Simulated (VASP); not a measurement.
# BeSe (F-43m) in VASP: single point with r2SCAN

Aim: the single point of BeSe with r2SCAN.

Everything below comes from runs of VASP 6.6.1. Logs are shortened: lines on timing, memory, paths and dates and some standing lists are left out, and cuts for length are marked.

## Step 1: The cell of the first run

It takes space group F-43m (No. 216, cubic). Conventional cell: a = 5.230 Å, b = 5.230 Å, c = 5.230 Å, α = 90.00°, β = 90.00°, γ = 90.00°. Within 3.0 Å of Be (site symmetry -43m) lie 4 Se at 2.26 Å. Within 3.0 Å of Se (site symmetry -43m) lie 4 Be at 2.26 Å.

## Step 2: Single point, r2SCAN

File POSCAR:

```
BeSe
1.0
    0.0000000000      2.6147522471      2.6147522471
    2.6147522471      0.0000000000      2.6147522471
    2.6147522471      2.6147522471      0.0000000000
Be Se
1 1
Direct
    0.0000000000      0.0000000000      0.0000000000
    0.7500000000      0.7500000000      0.7500000000
```

File INCAR.step1:

```
SYSTEM = BeSe
PREC     = Accurate       ! precision mode
ENCUT    = 660            ! plane-wave cutoff, eV
ISMEAR   = 0              ! smearing method
SIGMA    = 0.01           ! smearing width, eV
LREAL    = .False.        ! projectors in reciprocal space
LASPH    = .True.         ! aspherical terms in the spheres
NELM     = 120            ! most SCF steps
NBANDS   = 11             ! bands
GGA      = PE             ! functional
ALGO     = Normal         ! electronic algorithm
EDIFF    = 1E-5           ! SCF threshold, eV
LWAVE    = .True.         ! write WAVECAR
LCHARG   = .False.        ! write CHGCAR
GGA_COMPAT= .False.
```

File INCAR.step2:

```
SYSTEM = BeSe
PREC     = Accurate       ! precision mode
ENCUT    = 660            ! plane-wave cutoff, eV
EDIFF    = 1E-6           ! SCF threshold, eV
ISMEAR   = 0              ! smearing method
SIGMA    = 0.01           ! smearing width, eV
LREAL    = .False.        ! projectors in reciprocal space
LASPH    = .True.         ! aspherical terms in the spheres
NELM     = 120            ! most SCF steps
ALGO     = Normal         ! electronic algorithm
ISIF     = 2              ! what is computed and relaxed
LWAVE    = .False.        ! write WAVECAR
LCHARG   = .True.         ! write CHGCAR
METAGGA  = R2SCAN         ! meta-GGA
LMIXTAU  = .True.       
LELF     = .True.         ! ELF
LVHAR    = .True.       
NBANDS   = 11             ! bands
ISTART   = 1            
GGA_COMPAT= .False.
```

File KPOINTS:

```
regular mesh
0
Gamma
  6 6 6
  0 0 0
```

Potentials or basis: VASP PAW PBE potentials, release 64 (Be, Se).

Run with:

```console
> cat potpaw_PBE.64/Be/POTCAR potpaw_PBE.64/Se/POTCAR > POTCAR
> cp INCAR.step1 INCAR
> mpirun -np 1 vasp_std > vasp.out
> cp INCAR.step2 INCAR
> mpirun -np 1 vasp_std > vasp.out
```

OUTCAR:

```text
SYSTEM = BeSe
   PREC = Accurate
   ENCUT = 660
   EDIFF = 1E-6
   ISMEAR = 0
   LREAL = .False.
   LASPH = .True.
   NELM = 120
   ISIF = 2
   METAGGA = R2SCAN
   ISTART = 1

 ion  position               nearest neighbor table
   1  0.000  0.000  0.000-   2 2.26   2 2.26   2 2.26   2 2.26
   2  0.750  0.750  0.750-   1 2.26   1 2.26   1 2.26   1 2.26

  LATTYP: Found a face centered cubic cell.
 ALAT       =     5.2295044942

  Lattice vectors:

 A1 = (   0.0000000000,   2.6147522471,   2.6147522471)
 A2 = (   2.6147522471,   0.0000000000,   2.6147522471)
 A3 = (   2.6147522471,   2.6147522471,   0.0000000000)

Analysis of symmetry for initial positions (statically):
=====================================================================
 Subroutine PRICEL returns:
 Original cell was already a primitive cell.

 Routine SETGRP: Setting up the symmetry group for a
 face centered cubic supercell.

 Subroutine GETGRP returns: Found 24 space group operations
 (whereof 24 operations were pure point group operations)
 out of a pool of 48 trial point group operations.

The static configuration has the point symmetry T_d .

Analysis of symmetry for dynamics (positions and initial velocities):
=====================================================================
 Subroutine PRICEL returns:
 Original cell was already a primitive cell.

 Routine SETGRP: Setting up the symmetry group for a
 face centered cubic supercell.

 Subroutine GETGRP returns: Found 24 space group operations
 (whereof 24 operations were pure point group operations)
 out of a pool of 48 trial point group operations.

The dynamic configuration has the point symmetry T_d .

 Subroutine INISYM returns: Found 24 space group operations
 (whereof 24 operations are pure point group operations),
 and found     1 'primitive' translations

----------------------------------------------------------------------------------------

                                     Primitive cell

  volume of cell :      35.7538

  direct lattice vectors                    reciprocal lattice vectors
     0.000000000  2.614752247  2.614752247    -0.191222706  0.191222706  0.191222706
     2.614752247  0.000000000  2.614752247     0.191222706 -0.191222706  0.191222706
     2.614752247  2.614752247  0.000000000     0.191222706  0.191222706 -0.191222706

  length of vectors
     3.697818090  3.697818090  3.697818090     0.331207442  0.331207442  0.331207442

  position of ions in fractional coordinates (direct lattice)
     0.000000000  0.000000000  0.000000000
     0.750000000  0.750000000  0.750000000

  ion indices of the primitive-cell ions
   primitive index   ion index
                 1           1
                 2           2

----------------------------------------------------------------------------------------

 KPOINTS: regular mesh

Automatic generation of k-mesh.
 Grid dimensions read from file:
 generate k-points for:    6    6    6

 Generating k-lattice:

  Cartesian coordinates                     Fractional coordinates (reciprocal lattice)
    -0.031870451  0.031870451  0.031870451     0.166666667  0.000000000  0.000000000
     0.031870451 -0.031870451  0.031870451     0.000000000  0.166666667  0.000000000
     0.031870451  0.031870451 -0.031870451     0.000000000  0.000000000  0.166666667

  Length of vectors
     0.055201240  0.055201240  0.055201240

  Shift w.r.t. Gamma in fractional coordinates (k-lattice)
     0.000000000  0.000000000  0.000000000

 Subroutine IBZKPT returns following result:
 ===========================================

 Found     16 irreducible k-points:

 Following reciprocal coordinates:
            Coordinates               Weight
  0.000000  0.000000  0.000000      1.000000
  0.166667  0.000000  0.000000      8.000000
  0.333333  0.000000  0.000000      8.000000
  0.500000  0.000000  0.000000      4.000000
  0.166667  0.166667  0.000000      6.000000
  0.333333  0.166667  0.000000     24.000000
[... 8 lines left out ...]
 -0.333333  0.333333  0.166667     24.000000
 -0.333333  0.500000  0.166667     12.000000
   k-points           NKPTS =     16   k-points in BZ     NKDIM =     16   number of bands    NBANDS=     11
   number of dos      NEDOS =    301   number of ions     NIONS =      2
   total plane-waves  NPLWV =  32768
   dimension x,y,z NGX =    32 NGY =   32 NGZ =   32
   dimension x,y,z NGXF=    64 NGYF=   64 NGZF=   64
   ions per type =               1   1
   NGX,Y,Z   is equivalent  to a cutoff of  14.39, 14.39, 14.39 a.u.
   NGXF,Y,Z  is equivalent  to a cutoff of  28.77, 28.77, 28.77 a.u.
 SYSTEM =  BeSe
   PREC   = accura    normal or accurate (medium, high low for compatibility)
   ISTART =      1    job   : 0-new  1-cont  2-samecut
   ICHARG =      0    charge: 1-file 2-atom 10-const
   ISPIN  =      1    spin polarized calculation?
   LNONCOLLINEAR =      F non collinear calculations
   LSORBIT =      F    spin-orbit coupling
   LASPH  =      T    aspherical Exc in radial PAW
   ENCUT  =  660.0 eV  48.51 Ry    6.96 a.u.   7.75  7.75  7.75*2*pi/ulx,y,z
   NELM   =    120;   NELMIN=  2; NELMDL=  0     # of ELM steps
   EDIFF  = 0.1E-05   stopping-criterion for ELM
   LREAL  =      F    real-space projection
   EDIFFG = 0.1E-04   stopping-criterion for IOM
   NSW    =      0    number of steps for IOM
   IBRION =     -1    ionic relax: 0-MD 1-quasi-New 2-CG
   NFREE  =      0    steps in history (QN), initial steepest desc. (CG)
   ISIF   =      2    stress and relaxation
   ISYM   =      2    0-nonsym 1-usesym 2-fastsym
   POTIM  = 0.5000    time-step for ionic-motion
   TEBEG  =    0.0;   TEEND  =   0.0 temperature during run
   PSTRESS=    0.0 pullay stress
   NELECT =       8.0000    total number of electrons
   NUPDOWN=      -1.0000    fix difference up-down
   EMIN   =  10.00;   EMAX   =-10.00  energy-range for DOS
   EFERMI =   0.00;   METHOD = LEGACY
   ISMEAR =     0;   SIGMA  =   0.01  broadening in eV -4-tet -1-fermi 0-gaus
   EFERMI_NEDOS =   21; number of points for ismear=-14 and -15
   IALGO  =     38    algorithm
   IMIX   =      4    mixing-type and parameters
     AMIX     =   0.40;   BMIX     =  1.00
     AMIX_MAG =   1.60;   BMIX_MAG =  1.00
  volume/ion in A,a.u.               =      17.88       120.64
  Fermi-wavevector in a.u.,A,eV,Ry     =   0.993873  1.878148 13.439615  0.987784
  Thomas-Fermi vector in A             =   2.125785
   LORBIT       =      0    0 simple, 1 ext, 2 COOP (PROOUT), +10 PAW based schemes
   METAGGA = R2SCAN    functional components
   LHFCALC =     F    Hartree Fock is set to
   AEXX    =    0.0000 exact exchange contribution
   IVDW    =     0    specifies the selected vdW correction
   LEPSILON=     F    determine dielectric tensor
   LRPA    =     F    only Hartree local field effects (RPA)
 non-spin polarized calculation
 Gauss-broadening in eV      SIGMA  =   0.01
  energy-cutoff  :      660.00
  volume of cell :       35.75
 maximum number of plane-waves:      1384
   NGX = 15   NGY = 15   NGZ = 15

 number of electron       8.0000000 magnetization

 Free energy of the ion-electron system (eV)
  ---------------------------------------------------
  ext. energy  EPLUGINS =         0.00000000
  ---------------------------------------------------
  free energy    TOTEN  =       -20.51631352 eV

  energy without entropy =      -20.51631352  energy(sigma->0) =      -20.51631352

 E-fermi :   2.7143     XC(G=0):  -9.6449

 val. band max:        2.6552642768   @ k =   0.0000   0.0000   0.0000
 cond. band min:       5.8556996760   @ k =   0.5000   0.5000   0.0000
 fundamental gap:      3.2004353992
 Fermi energy:         2.7142559595

 k-point     1 :       0.0000    0.0000    0.0000
  band No.  band energies     occupation
      1     -11.3545      2.00000
      2       2.6553      2.00000
      3       2.6553      2.00000
      4       2.6553      2.00000
      5       7.3940      0.00000
      6       8.2546      0.00000
      7       8.2546      0.00000
      8       8.2546      0.00000
      9      15.3433      0.00000
     10      15.6604      0.00000
     11      15.6604      0.00000

 k-point     2 :       0.1667    0.0000    0.0000
  band No.  band energies     occupation
      1     -11.0930      2.00000
      2       0.7247      2.00000
      3       2.3363      2.00000
      4       2.3363      2.00000
      5       7.6946      0.00000
      6       8.7945      0.00000
      7       8.7945      0.00000
      8       9.9221      0.00000
      9      14.5420      0.00000
     10      14.5420      0.00000
     11      15.6332      0.00000

 k-point     3 :       0.3333    0.0000    0.0000
  band No.  band energies     occupation
      1     -10.4630      2.00000
      2      -1.8001      2.00000
      3       1.8378      2.00000
      4       1.8378      2.00000
      5       7.5133      0.00000
      6       9.2517      0.00000
      7       9.2517      0.00000
      8      12.6147      0.00000
      9      15.1894      0.00000
     10      15.1894      0.00000
     11      15.4244      0.00000

 k-point     4 :       0.5000    0.0000    0.0000
  band No.  band energies     occupation
      1     -10.0632      2.00000
      2      -2.8908      2.00000
      3       1.6327      2.00000
      4       1.6327      2.00000
      5       7.4211      0.00000
      6       9.1972      0.00000
      7       9.1972      0.00000
      8      13.2972      0.00000
      9      16.7928      0.00000
     10      17.5425      0.00000
     11      17.5425      0.00000
[... 127 lines left out ...]
 k-point    14 :       0.5000    0.3333    0.1667
  band No.  band energies     occupation
      1     -10.0054      2.00000
      2      -1.6882      2.00000
      3      -0.2443      2.00000
      4       0.8157      2.00000
      5       8.2926      0.00000
      6       9.6594      0.00000
      7       9.8721      0.00000
      8      12.6671      0.00000
      9      15.1827      0.00000
     10      16.3256      0.00000
     11      18.8246      0.00000

 k-point    15 :      -0.3333    0.3333    0.1667
  band No.  band energies     occupation
      1      -9.7192      2.00000
      2      -2.0750      2.00000
      3      -0.7109      2.00000
      4       0.3848      2.00000
      5       8.8615      0.00000
      6       9.2775      0.00000
      7      11.7970      0.00000
      8      12.3577      0.00000
      9      13.6940      0.00000
     10      17.8651      0.00000
     11      18.3593      0.00000

 k-point    16 :      -0.3333    0.5000    0.1667
  band No.  band energies     occupation
      1      -9.5964      2.00000
      2      -1.9393      2.00000
      3      -0.6272      2.00000
      4      -0.3311      2.00000
      5       7.7772      0.00000
      6       9.0902      0.00000
      7      12.1570      0.00000
      8      12.7937      0.00000
      9      16.7105      0.00000
     10      16.8965      0.00000
     11      19.2602      0.00000

------------------------ aborting loop because EDIFF is reached ----------------------------------------

  FORCE on cell =-STRESS in cart. coord.  units (eV):
  Direction    XX          YY          ZZ          XY          YZ          ZX
  --------------------------------------------------------------------------------------
  -------------------------------------------------------------------------------------
  Total       -0.5964525     -0.5964525     -0.5964525      0.0000000      0.0000000      0.0000000
  in kB      -26.7278982    -26.7278982    -26.7278982      0.0000000      0.0000000      0.0000000
  external PRESSURE =     -26.7278982 kB  Pullay stress =       0.0000000 kB

 VOLUME and BASIS-vectors are now :
 -----------------------------------------------------------------------------
  energy-cutoff  :      660.00
  volume of cell :       35.75
      direct lattice vectors                 reciprocal lattice vectors
     0.000000000  2.614752247  2.614752247    -0.191222706  0.191222706  0.191222706
     2.614752247  0.000000000  2.614752247     0.191222706 -0.191222706  0.191222706
     2.614752247  2.614752247  0.000000000     0.191222706  0.191222706 -0.191222706

 POSITION                                       TOTAL-FORCE (eV/Angst)
 -----------------------------------------------------------------------------------
      0.00000      0.00000      0.00000         0.000000     -0.000000      0.000000
      3.92213      3.92213      3.92213        -0.000000      0.000000     -0.000000
 -----------------------------------------------------------------------------------
    total drift:                               -0.000000     -0.000000     -0.000000

  FREE ENERGIE OF THE ION-ELECTRON SYSTEM (eV)
  ---------------------------------------------------
  free  energy   TOTEN  =       -20.5163135184 eV

  energy  without entropy=      -20.5163135184  energy(sigma->0) =      -20.51631352
```

Wall time 63 s (1 thread of AMD EPYC 7R43 (Zen 3), shared host); peak memory 0.15 GiB.

Results:

```
Free energy            : -20.5163 eV
Pressure               : -2.7 GPa
Band gap on the k mesh : 3.20 eV (least direct gap 4.74 eV)
```

Caveat: the PAW data sets were made with another functional, which shifts forces and pressure a little. A k mesh can miss the band edges.
